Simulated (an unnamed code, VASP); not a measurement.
# BiTeBr: VASP beside the unnamed code

Wanted: the spread between two codes on one cell, functional and k mesh. The cell comes out of the VASP series on this material, whose earlier steps may have relaxed, scaled or displaced it; both programs get it as it stands.

Program: the unnamed code. Level of theory: plane waves, with VASP 6.6.1 beside it; relaxation of cell and atoms at PBEsol. Results are calculated unless marked as measured.

## 1. The starting structure

The structure is trigonal, space group P3m1 (No. 156). Conventional cell: a = 4.264 Å, b = 4.264 Å, c = 6.527 Å, α = 90.00°, β = 90.00°, γ = 120.00°. Bi has 3 Te at 3.02 Å and 3 Br at 3.08 Å nearest. Te has 3 Bi at 3.02 Å nearest. Nearest to Br lie 3 Bi at 3.08 Å. Farther neighbours and most contacts between anions are not listed.

## 2. VASP: relaxation of cell and atoms, PBEsol

The relaxed volume is the usual yardstick between codes: its relative difference is about their pressure difference at one cell divided by the bulk modulus.

Lines of VASP's logs that name or quote its potential files are left out.

Contents of INCAR:

```
SYSTEM = BiTeBr
PREC = Accurate
ENCUT = 450
EDIFF = 1E-06
NELM = 100
ISMEAR = 0
SIGMA = 0.03
LREAL = .FALSE.
ALGO = Normal
GGA = PS
NBANDS = 20
LORBIT = 11
LWAVE = .FALSE.
LCHARG = .FALSE.
KPAR = 16
IBRION = 2
NSW = 50
ISIF = 3
EDIFFG = -0.006
LASPH = .TRUE.
```

Contents of POSCAR:

```
BiTeBr
1.0
    4.2644285346      0.0000000000      0.0000000000
   -2.1322142673      3.6931034436      0.0000000000
    0.0000000000      0.0000000000      6.5270240639
Bi Te Br
1 1 1
Direct
    0.0000000000      0.0000000000      0.0059503574
    0.3333333333      0.6666666667      0.2727240485
    0.6666666667      0.3333333333      0.7213255941
```

Contents of KPOINTS:

```
Automatic mesh
0
Gamma
6 6 4
0 0 0
```

The projector-augmented-wave data sets are Bi_d, Te and Br (PBE family, release 64).

Run with:

```bash
$ mpirun -np 16 vasp_std
```

Numbers of over 12 decimals in the logs are rounded to 6 here.

The program printed:

```text
[banner, memory and clock lines left out]
running   16 mpi-ranks, on    1 nodes
 distrk:  each k-point on    1 cores,   16 groups
 distr:  one band on    1 cores,    1 groups

 POSCAR found type information on POSCAR BiTeBr
 POSCAR found :  3 types and       3 ions
|                                                                             |
|           W    W    AA    RRRRR   N    N  II  N    N   GGGG   !!!           |
|           W    W   A  A   R    R  NN   N  II  NN   N  G    G  !!!           |
|           W    W  A    A  R    R  N N  N  II  N N  N  G       !!!           |
|           W WW W  AAAAAA  RRRRR   N  N N  II  N  N N  G  GGG   !            |
|           WW  WW  A    A  R   R   N   NN  II  N   NN  G    G                |
|           W    W  A    A  R    R  N    N  II  N    N   GGGG   !!!           |
|                                                                             |
|     For optimal performance we recommend to set                             |
|       NCORE = 2 up to number-of-cores-per-socket                            |
|     NCORE specifies how many cores store one orbital (NPAR=cpu/NCORE).      |
|     This setting can greatly improve the performance of VASP for DFT.       |
|     The default, NCORE=1 might be grossly inefficient on modern             |
|     multi-core architectures or massively parallel machines. Do your        |
|     Unfortunately you need to use the default for GW and RPA                |
|     calculations (for HF NCORE is supported but not extensively tested      |
|     yet).                                                                   |
|                                                                             |

|                                                                             |
|               ----> ADVICE to this user running VASP <----                  |
|                                                                             |
|     You enforced a specific xc type in the INCAR file but a different       |
|     [... a line on the potential file left out ...]
|     I HOPE YOU KNOW WHAT YOU ARE DOING!                                     |
|                                                                             |

 LDA part: xc-table for (Slater+PW92), standard interpolation
 POSCAR, INCAR and KPOINTS ok, starting setup
 FFT: planning ... GRIDC
 FFT: planning ... GRID_SOFT
 FFT: planning ... GRID
 WAVECAR not read
 entering main loop
       N       E                     dE             d eps       ncg     rms          rms(c)
DAV:   1     0.220028626748E+03    0.22003E+03   -0.11898E+04   960   0.118E+03
DAV:   2     0.981741799811E+01   -0.21021E+03   -0.20323E+03  1100   0.309E+02
DAV:   3    -0.106746612441E+02   -0.20492E+02   -0.20043E+02  1180   0.106E+02
DAV:   4    -0.113321850150E+02   -0.65752E+00   -0.65632E+00  1108   0.213E+01
DAV:   5    -0.113548157804E+02   -0.22631E-01   -0.22629E-01  1380   0.401E+00    0.558E+00
DAV:   6    -0.110897521672E+02    0.26506E+00   -0.81945E-01  1112   0.530E+00    0.383E+00
DAV:   7    -0.110871542132E+02    0.25980E-02   -0.20862E-01  1152   0.214E+00    0.131E+00
DAV:   8    -0.110860493470E+02    0.11049E-02   -0.15989E-02  1096   0.885E-01    0.488E-01
DAV:   9    -0.110863701329E+02   -0.32079E-03   -0.28378E-03  1132   0.363E-01    0.107E-01
DAV:  10    -0.110863625086E+02    0.76243E-05   -0.20445E-04  1328   0.846E-02    0.617E-02
DAV:  11    -0.110863858071E+02   -0.23298E-04   -0.71328E-05  1096   0.422E-02    0.208E-02
DAV:  12    -0.110863849705E+02    0.83657E-06   -0.49017E-06  1124   0.147E-02
   1 F= -.11086385E+02 E0= -.11086385E+02  d E =-.110864E+02
[... from here on, the cycles between the ionic steps are left out ...]
   2 F= -.11086390E+02 E0= -.11086390E+02  d E =-.472872E-05
   3 F= -.11086394E+02 E0= -.11086394E+02  d E =-.951926E-05
   4 F= -.11086358E+02 E0= -.11086358E+02  d E =0.264753E-04
   5 F= -.11086388E+02 E0= -.11086388E+02  d E =-.315078E-05
   6 F= -.11086392E+02 E0= -.11086392E+02  d E =-.668962E-05
   7 F= -.11086393E+02 E0= -.11086393E+02  d E =-.780607E-05
   8 F= -.11086393E+02 E0= -.11086393E+02  d E =-.851525E-05
   9 F= -.11086394E+02 E0= -.11086394E+02  d E =-.858035E-05
 curvature:  -0.05 expect dE=-0.943E-06 dE for cont linesearch -0.150E-06
 ZBRENT: accuracy reached
 trial: gam= 0.00000 g(F)=  0.499E-05 g(S)=  0.141E-04 ort =-0.405E-05 (trialstep = 0.460E+00)
 search vector abs. value=  0.191E-04
 bond charge predicted
       N       E                     dE             d eps       ncg     rms          rms(c)
DAV:   1    -0.110864277677E+02   -0.33931E-04   -0.99718E-04  1228   0.363E-01    0.307E-02
DAV:   2    -0.110864012691E+02    0.26499E-04   -0.63020E-05  1280   0.930E-02    0.124E-02
DAV:   3    -0.110863960650E+02    0.52041E-05   -0.23933E-05  1256   0.528E-02    0.406E-03
DAV:   4    -0.110863963088E+02   -0.24388E-06   -0.63922E-07   536   0.613E-03
  10 F= -.11086396E+02 E0= -.11086396E+02  d E =-.275799E-05
 trial-energy change:   -0.000003  1 .order   -0.000006   -0.000009   -0.000004
 step:   0.8017(harm=  0.8017)  dis= 0.00031  next Energy=   -11.086401 (dE=-0.765E-05)
 reached required accuracy - stopping structural energy minimisation
```

Parts of OUTCAR (step 2):

```text
ion  position               nearest neighbor table
   1  0.000  0.000  0.006-   2 3.02   2 3.02   2 3.02   3 3.08   3 3.08   3 3.08
   2  0.333  0.667  0.273-   1 3.02   1 3.02   1 3.02
   3  0.667  0.333  0.721-   1 3.08   1 3.08   1 3.08

  LATTYP: Found a hexagonal cell.
 ALAT       =     4.2644285346
 C/A-ratio  =     1.5305741463

 Subroutine GETGRP returns: Found  6 space group operations
 (whereof  6 operations were pure point group operations)

The static configuration has the point symmetry C_3v.

 Found     24 irreducible k-points:

   k-points           NKPTS =     24   k-points in BZ     NKDIM =     24   number of bands    NBANDS=     20

   dimension x,y,z NGX =    30 NGY =   30 NGZ =   48
   dimension x,y,z NGXF=    60 NGYF=   60 NGZF=   96

   ENCUT  =  450.0 eV  33.07 Ry    5.75 a.u.   7.38  7.38 11.29*2*pi/ulx,y,z

   NELECT =      28.0000    total number of electrons

 k-points in reciprocal lattice and weights: Automatic mesh
   0.00000000  0.00000000  0.00000000       0.007
   0.16666667  0.00000000  0.00000000       0.042
   0.33333333 -0.00000000  0.00000000       0.042
   0.50000000 -0.00000000  0.00000000       0.021
   0.16666667  0.16666667  0.00000000       0.042
   0.33333333  0.16666667  0.00000000       0.083
   0.33333333  0.33333333  0.00000000       0.014
   0.00000000  0.00000000  0.25000000       0.014
   0.16666667  0.00000000  0.25000000       0.042
[...]
0.33333333  0.16666667  0.50000000       0.083
   0.33333333  0.33333333  0.50000000       0.014

 average (electrostatic) potential at core
       1-106.8175       2 -89.8122       3 -61.4256

 E-fermi :   3.8223

 k-point     1 :       0.0000    0.0000    0.0000
  band No.  band energies     occupation
    ...
     10       1.7169      2.00000
     11       1.7169      2.00000
     12       2.8054      2.00000
     13       3.0035      2.00000
     14       3.0035      2.00000
     15       5.2727      0.00000
     16       6.0605      0.00000
     17       6.0605      0.00000
     18      10.0131      0.00000
     19      10.7019      0.00000
    ...

 k-point     2 :       0.1667    0.0000    0.0000
  band No.  band energies     occupation
    ...
     10       1.2529      2.00000
     11       1.4146      2.00000
     12       2.8030      2.00000
     13       2.9246      2.00000
     14       3.3158      2.00000
     15       5.4297      0.00000
     16       6.2492      0.00000
     17       6.3039      0.00000
     18       9.5362      0.00000
     19      10.5267      0.00000
    ...

 k-point     3 :       0.3333   -0.0000    0.0000
  band No.  band energies     occupation
    ...
     10       0.4572      2.00000
     11       0.9328      2.00000
     12       2.0249      2.00000
     13       2.7596      2.00000
     14       3.1786      2.00000
     15       5.4733      0.00000
     16       6.5216      0.00000
     17       7.2260      0.00000
     18       8.5487      0.00000
     19      11.1164      0.00000
    ...

  Total       -0.0073297     -0.0073297     -0.0027025      0.0000000      0.0000000      0.0000000
  in kB       -0.1141667     -0.1141667     -0.0420934      0.0000000      0.0000000      0.0000000
  external PRESSURE =      -0.0901422 kB  Pullay stress =       0.0000000 kB

  energy-cutoff  :      450.00
  volume of cell :      102.86
      direct lattice vectors                 reciprocal lattice vectors
     4.264375763 -0.000000000 -0.000000000     0.234500911  0.135389164  0.000000000
    -2.132187881  3.693057742  0.000000000     0.000000000  0.270778328  0.000000000
     0.000000000  0.000000000  6.531519823    -0.000000000 -0.000000000  0.153103723

 POSITION                                       TOTAL-FORCE (eV/Angst)
 -----------------------------------------------------------------------------------
     -0.00000      0.00000      0.03957         0.000000     -0.000000     -0.005200
     -0.00000      2.46204      1.78002         0.000000      0.000000      0.000189
      2.13219      1.23102      4.71193        -0.000000     -0.000000      0.005011
 -----------------------------------------------------------------------------------
    total drift:                               -0.000000     -0.000000      0.000668

  FREE ENERGIE OF THE ION-ELECTRON SYSTEM (eV)
  ---------------------------------------------------
  free  energy   TOTEN  =       -11.0863963088 eV

  energy  without entropy=      -11.0863963088  energy(sigma->0) =      -11.08639631

 reached required accuracy - stopping structural energy minimisation

 total charge
# of ion       s       p       d       tot
------------------------------------------
    1        1.612   1.082   9.954  12.648
    2        1.403   1.922   0.023   3.348
    3        1.614   3.184   0.013   4.811
--------------------------------------------------
tot          4.629   6.187   9.990  20.806

[... 3 further parts left out ...]
```

CONTCAR:

```
BiTeBr
   1.00000000000000
     4.2643757628105909   -0.0000000000000000   -0.0000000000000000
    -2.1321878814052955    3.6930577418897674    0.0000000000000000
     0.0000000000000000    0.0000000000000000    6.5315198230638245
  Bi              Te              Br
     1     1     1
Direct
     0.0000000000000000    0.0000000000000000    0.0060582675418438
     0.3333333332999970    0.6666666667000030    0.2725279316054492
     0.6666666667000030    0.3333333332999970    0.7214138008527141
```

The run keeps the 6 symmetry operations of its start, so it cannot find a distortion of lower symmetry.

[end of part 1 of 2]

[Lines on the potential files, build, host, timing and source positions are cut from VASP's logs without a mark.]

[Logs are printed without paths, hosts, clocks, repeated set-up lines and the standing remarks that a program may print on its own settings, such as how far it seeks lower states.]

[Hosts, paths, dates, database ids (printed as entryN), source tags and the programs' standing remarks are cut or masked in the printed files.]
